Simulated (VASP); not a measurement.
# Sc2FeS4 (Fd-3m) in VASP: single point with PBE

Aim: the single point of Sc2FeS4 with PBE.

All numbers are computed with VASP 6.6.1; they aren't measurements. Logs are shortened: lines on timing, memory, paths and dates and some standing lists are left out, and cuts for length are marked.

## 1. Starting point

It takes space group Fd-3m (No. 227, cubic). The conventional cell has a = 10.501 Å, b = 10.501 Å, c = 10.501 Å, α = 90.00°, β = 90.00°, γ = 90.00°. Sc (site symmetry -3m) is surrounded by 6 S at 2.57 Å. Around Fe (site symmetry -43m) lie 4 S at 2.37 Å. S (site symmetry 3m) has 1 Fe at 2.37 Å and 3 Sc at 2.57 Å as nearest neighbours.

## 2. Single point, PBE, collinear spin, typed start

File INCAR:

```
SYSTEM = Sc2FeS4
ALGO = Fast
EDIFF = 1E-7
ENCUT = 520
GGA = PE
ISIF = 2
ISMEAR = 0
ISPIN = 2
LASPH = .True.
LCHARG = .True.
LELF = .True.
LMAXMIX = 4
LORBIT = 11
LREAL = .False.
LVHAR = .True.
LWAVE = .False.
MAGMOM = 0 0 0 0 4 -4 0 0 0 0 0 0 0 0
NBANDS = 71
NELM = 150
PREC = Accurate
SIGMA = 0.1
```

File KPOINTS:

```
k-points
0
Gamma
  4 4 4
  0 0 0
```

File POSCAR:

```
Sc2FeS4
1.0
    0.0000000000      5.2505000000      5.2505000000
    5.2505000000      0.0000000000      5.2505000000
    5.2505000000      5.2505000000      0.0000000000
Sc Fe S
4 2 8
Direct
    0.1250000000      0.1250000000      0.1250000000
    0.6250000000      0.1250000000      0.1250000000
    0.1250000000      0.1250000000      0.6250000000
    0.1250000000      0.6250000000      0.1250000000
    0.7500000000      0.7500000000      0.7500000000
    0.5000000000      0.5000000000      0.5000000000
    0.8804000000      0.8804000000      0.8804000000
    0.8912000000      0.3696000000      0.3696000000
    0.8804000000      0.8804000000      0.3588000000
    0.3696000000      0.8912000000      0.3696000000
    0.3588000000      0.8804000000      0.8804000000
    0.3696000000      0.3696000000      0.3696000000
    0.8804000000      0.3588000000      0.8804000000
    0.3696000000      0.3696000000      0.8912000000
```

Potentials or basis: VASP PAW PBE potentials, release 64 (Sc_sv, Fe, S).

The run is started by

```console
$ cat potpaw_PBE.64/Sc_sv/POTCAR potpaw_PBE.64/Fe/POTCAR potpaw_PBE.64/S/POTCAR > POTCAR
$ mpirun -np 1 vasp_std > vasp.out
```

OUTCAR:

```text
SYSTEM = Sc2FeS4
   EDIFF = 1E-7
   ENCUT = 520
   GGA = PE
   ISIF = 2
   ISMEAR = 0
   ISPIN = 2
   LASPH = .True.
   LORBIT = 11
   LREAL = .False.
   NELM = 150
   PREC = Accurate

 ion  position               nearest neighbor table
   1  0.125  0.125  0.125-   8 2.57   9 2.57  10 2.57  11 2.57  13 2.57  14 2.57
   2  0.625  0.125  0.125-   7 2.57  12 2.57  10 2.57   9 2.57  13 2.57  14 2.57
   3  0.125  0.125  0.625-   7 2.57  12 2.57  10 2.57  11 2.57   8 2.57  13 2.57
   4  0.125  0.625  0.125-   7 2.57  12 2.57   9 2.57  11 2.57   8 2.57  14 2.57
   5  0.750  0.750  0.750-   9 2.37  11 2.37  13 2.37   7 2.37
   6  0.500  0.500  0.500-   8 2.37  10 2.37  14 2.37  12 2.37
   7  0.880  0.880  0.880-   5 2.37   3 2.57   4 2.57   2 2.57
   8  0.891  0.370  0.370-   6 2.37   1 2.57   4 2.57   3 2.57
   9  0.880  0.880  0.359-   5 2.37   1 2.57   4 2.57   2 2.57
  10  0.370  0.891  0.370-   6 2.37   1 2.57   3 2.57   2 2.57
  11  0.359  0.880  0.880-   5 2.37   1 2.57   4 2.57   3 2.57
  12  0.370  0.370  0.370-   6 2.37   3 2.57   4 2.57   2 2.57
  13  0.880  0.359  0.880-   5 2.37   1 2.57   3 2.57   2 2.57
  14  0.370  0.370  0.891-   6 2.37   1 2.57   4 2.57   2 2.57

  LATTYP: Found a face centered cubic cell.
 ALAT       =    10.5010000000

  Lattice vectors:

 A1 = (   0.0000000000,   5.2505000000,   5.2505000000)
 A2 = (   5.2505000000,   0.0000000000,   5.2505000000)
 A3 = (   5.2505000000,   5.2505000000,   0.0000000000)

Analysis of symmetry for initial positions (statically):
=====================================================================
 Subroutine PRICEL returns:
 Original cell was already a primitive cell.

 Routine SETGRP: Setting up the symmetry group for a
 face centered cubic supercell.

 Subroutine GETGRP returns: Found 48 space group operations
 (whereof 24 operations were pure point group operations)
 out of a pool of 48 trial point group operations.

The static configuration has the point symmetry T_d .
 The point group associated with its full space group is O_h .

Analysis of symmetry for dynamics (positions and initial velocities):
=====================================================================
 Subroutine PRICEL returns:
 Original cell was already a primitive cell.

 Routine SETGRP: Setting up the symmetry group for a
 face centered cubic supercell.

 Subroutine GETGRP returns: Found 48 space group operations
 (whereof 24 operations were pure point group operations)
 out of a pool of 48 trial point group operations.

The dynamic configuration has the point symmetry T_d .
 The point group associated with its full space group is O_h .

Analysis of structural, dynamic, and magnetic symmetry:
=====================================================================
 Subroutine PRICEL returns:
 Original cell was already a primitive cell.

 Routine SETGRP: Setting up the symmetry group for a
 face centered cubic supercell.

 Subroutine GETGRP returns: Found 48 space group operations
 (whereof 24 operations were pure point group operations)
 out of a pool of 48 trial point group operations.

The overall configuration has the point symmetry T_d .
 The point group associated with its full space group is O_h .

 Subroutine INISYM returns: Found 48 space group operations
 (whereof 24 operations are pure point group operations),
 and found     1 'primitive' translations

----------------------------------------------------------------------------------------

                                     Primitive cell

  volume of cell :     289.4889

  direct lattice vectors                    reciprocal lattice vectors
     0.000000000  5.250500000  5.250500000    -0.095229026  0.095229026  0.095229026
     5.250500000  0.000000000  5.250500000     0.095229026 -0.095229026  0.095229026
     5.250500000  5.250500000  0.000000000     0.095229026  0.095229026 -0.095229026

  length of vectors
     7.425328309  7.425328309  7.425328309     0.164941511  0.164941511  0.164941511

  position of ions in fractional coordinates (direct lattice)
     0.125000000  0.125000000  0.125000000
     0.625000000  0.125000000  0.125000000
     0.125000000  0.125000000  0.625000000
     0.125000000  0.625000000  0.125000000
     0.750000000  0.750000000  0.750000000
     0.500000000  0.500000000  0.500000000
     0.880400000  0.880400000  0.880400000
     0.891200000  0.369600000  0.369600000
     0.880400000  0.880400000  0.358800000
     0.369600000  0.891200000  0.369600000
     0.358800000  0.880400000  0.880400000
[... 54 lines left out ...]
 -0.250000  0.250000  0.000000     12.000000
  0.500000  0.500000  0.000000      3.000000
 -0.250000  0.500000  0.250000      6.000000
   k-points           NKPTS =      8   k-points in BZ     NKDIM =      8   number of bands    NBANDS=     71
   number of dos      NEDOS =    301   number of ions     NIONS =     14
   total plane-waves  NPLWV = 175616
   dimension x,y,z NGX =    56 NGY =   56 NGZ =   56
   dimension x,y,z NGXF=   112 NGYF=  112 NGZF=  112
   ions per type =               4   2   8
   NGX,Y,Z   is equivalent  to a cutoff of  12.54, 12.54, 12.54 a.u.
   NGXF,Y,Z  is equivalent  to a cutoff of  25.08, 25.08, 25.08 a.u.
 SYSTEM =  Sc2FeS4
   PREC   = accura    normal or accurate (medium, high low for compatibility)
   ISTART =      0    job   : 0-new  1-cont  2-samecut
   ICHARG =      2    charge: 1-file 2-atom 10-const
   ISPIN  =      2    spin polarized calculation?
   LNONCOLLINEAR =      F non collinear calculations
   LSORBIT =      F    spin-orbit coupling
   LASPH  =      T    aspherical Exc in radial PAW
   ENCUT  =  520.0 eV  38.22 Ry    6.18 a.u.  13.81 13.81 13.81*2*pi/ulx,y,z
   NELM   =    150;   NELMIN=  2; NELMDL= -5     # of ELM steps
   EDIFF  = 0.1E-06   stopping-criterion for ELM
   LREAL  =      F    real-space projection
   EDIFFG = 0.1E-05   stopping-criterion for IOM
   NSW    =      0    number of steps for IOM
   IBRION =     -1    ionic relax: 0-MD 1-quasi-New 2-CG
   NFREE  =      0    steps in history (QN), initial steepest desc. (CG)
   ISIF   =      2    stress and relaxation
   ISYM   =      2    0-nonsym 1-usesym 2-fastsym
   POTIM  = 0.5000    time-step for ionic-motion
   TEBEG  =    0.0;   TEEND  =   0.0 temperature during run
   PSTRESS=    0.0 pullay stress
   NELECT =     108.0000    total number of electrons
   NUPDOWN=      -1.0000    fix difference up-down
   EMIN   =  10.00;   EMAX   =-10.00  energy-range for DOS
   EFERMI =   0.00;   METHOD = LEGACY
   ISMEAR =     0;   SIGMA  =   0.10  broadening in eV -4-tet -1-fermi 0-gaus
   EFERMI_NEDOS =   21; number of points for ismear=-14 and -15
   IALGO  =     68    algorithm
   IMIX   =      4    mixing-type and parameters
     AMIX     =   0.40;   BMIX     =  1.00
     AMIX_MAG =   1.60;   BMIX_MAG =  1.00
  volume/ion in A,a.u.               =      20.68       139.54
  Fermi-wavevector in a.u.,A,eV,Ry     =   1.178525  2.227089 18.897416  1.388921
  Thomas-Fermi vector in A             =   2.314852
   LORBIT       =     11    0 simple, 1 ext, 2 COOP (PROOUT), +10 PAW based schemes
   GGA     = PE    functional components
   LHFCALC =     F    Hartree Fock is set to
   AEXX    =    0.0000 exact exchange contribution
   IVDW    =     0    specifies the selected vdW correction
   LEPSILON=     F    determine dielectric tensor
   LRPA    =     F    only Hartree local field effects (RPA)
 spin polarized calculation
 RMM-DIIS sequential band-by-band and
 Gauss-broadening in eV      SIGMA  =   0.10
  energy-cutoff  :      520.00
  volume of cell :      289.49
 maximum number of plane-waves:      7848
   NGX = 27   NGY = 27   NGZ = 27

 number of electron     107.9999995 magnetization       0.0000000

 number of electron     107.9999995 magnetization      -0.0000000

 Free energy of the ion-electron system (eV)
  ---------------------------------------------------
  ext. energy  EPLUGINS =         0.00000000
  ---------------------------------------------------
  free energy    TOTEN  =       -94.10211368 eV

  energy without entropy =      -94.01753101  energy(sigma->0) =      -94.05982234

 E-fermi :   4.1802     XC(G=0):  -9.6708

 val. band max:        4.1706714594   @ k =   0.2500   0.2500   0.0000
 cond. band min:       4.1859209346   @ k =  -0.2500   0.2500   0.0000
 fundamental gap:      0.0152494752
 Fermi energy:         4.1801561546

 spin component 1

 k-point     1 :       0.0000    0.0000    0.0000
  band No.  band energies     occupation
      1     -45.6490      1.00000
      2     -45.6402      1.00000
      3     -45.6402      1.00000
      4     -45.6402      1.00000
      5     -24.4041      1.00000
      6     -24.3188      1.00000
[... 541 lines left out ...]
     65       6.5550      0.00000
     66       6.5976      0.00000
 Fermi energy:         4.1801561546

 spin component 2

 k-point     1 :       0.0000    0.0000    0.0000
  band No.  band energies     occupation
      1     -45.6490      1.00000
      2     -45.6402      1.00000
      3     -45.6402      1.00000
      4     -45.6402      1.00000
      5     -24.4041      1.00000
      6     -24.3188      1.00000
[... 541 lines left out ...]
     65       6.5495      0.00000
     66       6.5690      0.00000
 [bands above 66 left out]

------------------------ aborting loop because EDIFF is reached ----------------------------------------

  FORCE on cell =-STRESS in cart. coord.  units (eV):
  Direction    XX          YY          ZZ          XY          YZ          ZX
  --------------------------------------------------------------------------------------
  -------------------------------------------------------------------------------------
  Total        0.9863910      0.9863910      0.9863910     -0.0000000     -0.0000000     -0.0000000
  in kB        5.4591837      5.4591837      5.4591837     -0.0000000     -0.0000000     -0.0000000
  external PRESSURE =       5.4591837 kB  Pullay stress =       0.0000000 kB

 VOLUME and BASIS-vectors are now :
 -----------------------------------------------------------------------------
  energy-cutoff  :      520.00
  volume of cell :      289.49
      direct lattice vectors                 reciprocal lattice vectors
     0.000000000  5.250500000  5.250500000    -0.095229026  0.095229026  0.095229026
     5.250500000  0.000000000  5.250500000     0.095229026 -0.095229026  0.095229026
     5.250500000  5.250500000  0.000000000     0.095229026  0.095229026 -0.095229026

 POSITION                                       TOTAL-FORCE (eV/Angst)
 -----------------------------------------------------------------------------------
      1.31262      1.31262      1.31262        -0.000000     -0.000000     -0.000000
      1.31262      3.93787      3.93787        -0.000000     -0.000000     -0.000000
      3.93787      3.93787      1.31262        -0.000000     -0.000000     -0.000000
      3.93787      1.31262      3.93787        -0.000000     -0.000000     -0.000000
      7.87575      7.87575      7.87575        -0.000000     -0.000000     -0.000000
      5.25050      5.25050      5.25050        -0.000000     -0.000000     -0.000000
      9.24508      9.24508      9.24508        -0.262893     -0.262893     -0.262893
      3.88117      6.61983      6.61983         0.262893     -0.262893     -0.262893
      6.50642      6.50642      9.24508         0.262893      0.262893     -0.262893
      6.61983      3.88117      6.61983        -0.262893      0.262893     -0.262893
      9.24508      6.50642      6.50642        -0.262893      0.262893      0.262893
      3.88117      3.88117      3.88117         0.262893      0.262893      0.262893
      6.50642      9.24508      6.50642         0.262893     -0.262893      0.262893
      6.61983      6.61983      3.88117        -0.262893     -0.262893      0.262893
 -----------------------------------------------------------------------------------
    total drift:                                0.000000      0.000000      0.000000

  FREE ENERGIE OF THE ION-ELECTRON SYSTEM (eV)
  ---------------------------------------------------
  free  energy   TOTEN  =       -94.1021136777 eV

  energy  without entropy=      -94.0175310086  energy(sigma->0) =      -94.05982234

 total charge

# of ion       s       p       d       tot
------------------------------------------
    1        2.195   6.183   0.994   9.371
    2        2.195   6.183   0.994   9.371
    3        2.195   6.183   0.994   9.371
    4        2.195   6.183   0.994   9.371
    5        0.342   0.346   6.065   6.753
    6        0.342   0.346   6.065   6.753
    7        1.322   2.460   0.000   3.782
    8        1.322   2.460   0.000   3.782
    9        1.322   2.460   0.000   3.782
   10        1.322   2.460   0.000   3.782
   11        1.322   2.460   0.000   3.782
   12        1.322   2.460   0.000   3.782
   13        1.322   2.460   0.000   3.782
   14        1.322   2.460   0.000   3.782
--------------------------------------------------
tot         20.039  45.100  16.106  81.245

 magnetization (x)

# of ion       s       p       d       tot
------------------------------------------
    1        0.000   0.000   0.000   0.000
    2        0.000   0.000   0.000   0.000
    3        0.000   0.000   0.000   0.000
    4        0.000   0.000   0.000   0.000
    5        0.026   0.045   3.239   3.309
    6       -0.026  -0.045  -3.239  -3.309
    7        0.005   0.036   0.000   0.041
    8       -0.005  -0.036   0.000  -0.041
    9        0.005   0.036   0.000   0.041
   10       -0.005  -0.036   0.000  -0.041
   11        0.005   0.036   0.000   0.041
   12       -0.005  -0.036   0.000  -0.041
   13        0.005   0.036   0.000   0.041
   14       -0.005  -0.036   0.000  -0.041
--------------------------------------------------
tot          0.000   0.000   0.000   0.000
```

Run time: 6 min. Hardware: 1 thread of Intel Xeon 6975P-C (Granite Rapids), shared host; peak memory 0.69 GiB.

What came out:

```
Free energy                                           : -94.1021 eV
Pressure                                              : 0.5 GPa
Largest force                                         : 0.455 eV/Å
Band gap on the k mesh                                : none (metal or under the smearing width)
Net moment                                            : 0.00 μB per cell
Site moments                                          : Sc +0.00; Fe +3.31, -3.31; S +0.04, -0.04 μB
Valence electrons inside the program's atomic spheres : Sc 9.37; Fe 6.75; S 3.78
```

Forces on the atoms (eV/Å):
```
Sc   0.000  0.000  0.000
Sc   0.000  0.000  0.000
Sc   0.000  0.000  0.000
Sc   0.000  0.000  0.000
Fe   0.000  0.000  0.000
Fe   0.000  0.000  0.000
S   -0.263 -0.263 -0.263
S    0.263 -0.263 -0.263
S    0.263  0.263 -0.263
S   -0.263  0.263 -0.263
S   -0.263  0.263  0.263
S    0.263  0.263  0.263
S    0.263 -0.263  0.263
S   -0.263 -0.263  0.263
```

With open d or f shells a metallic result of PBE can be an artefact of self-interaction; +U or a hybrid may open a gap.
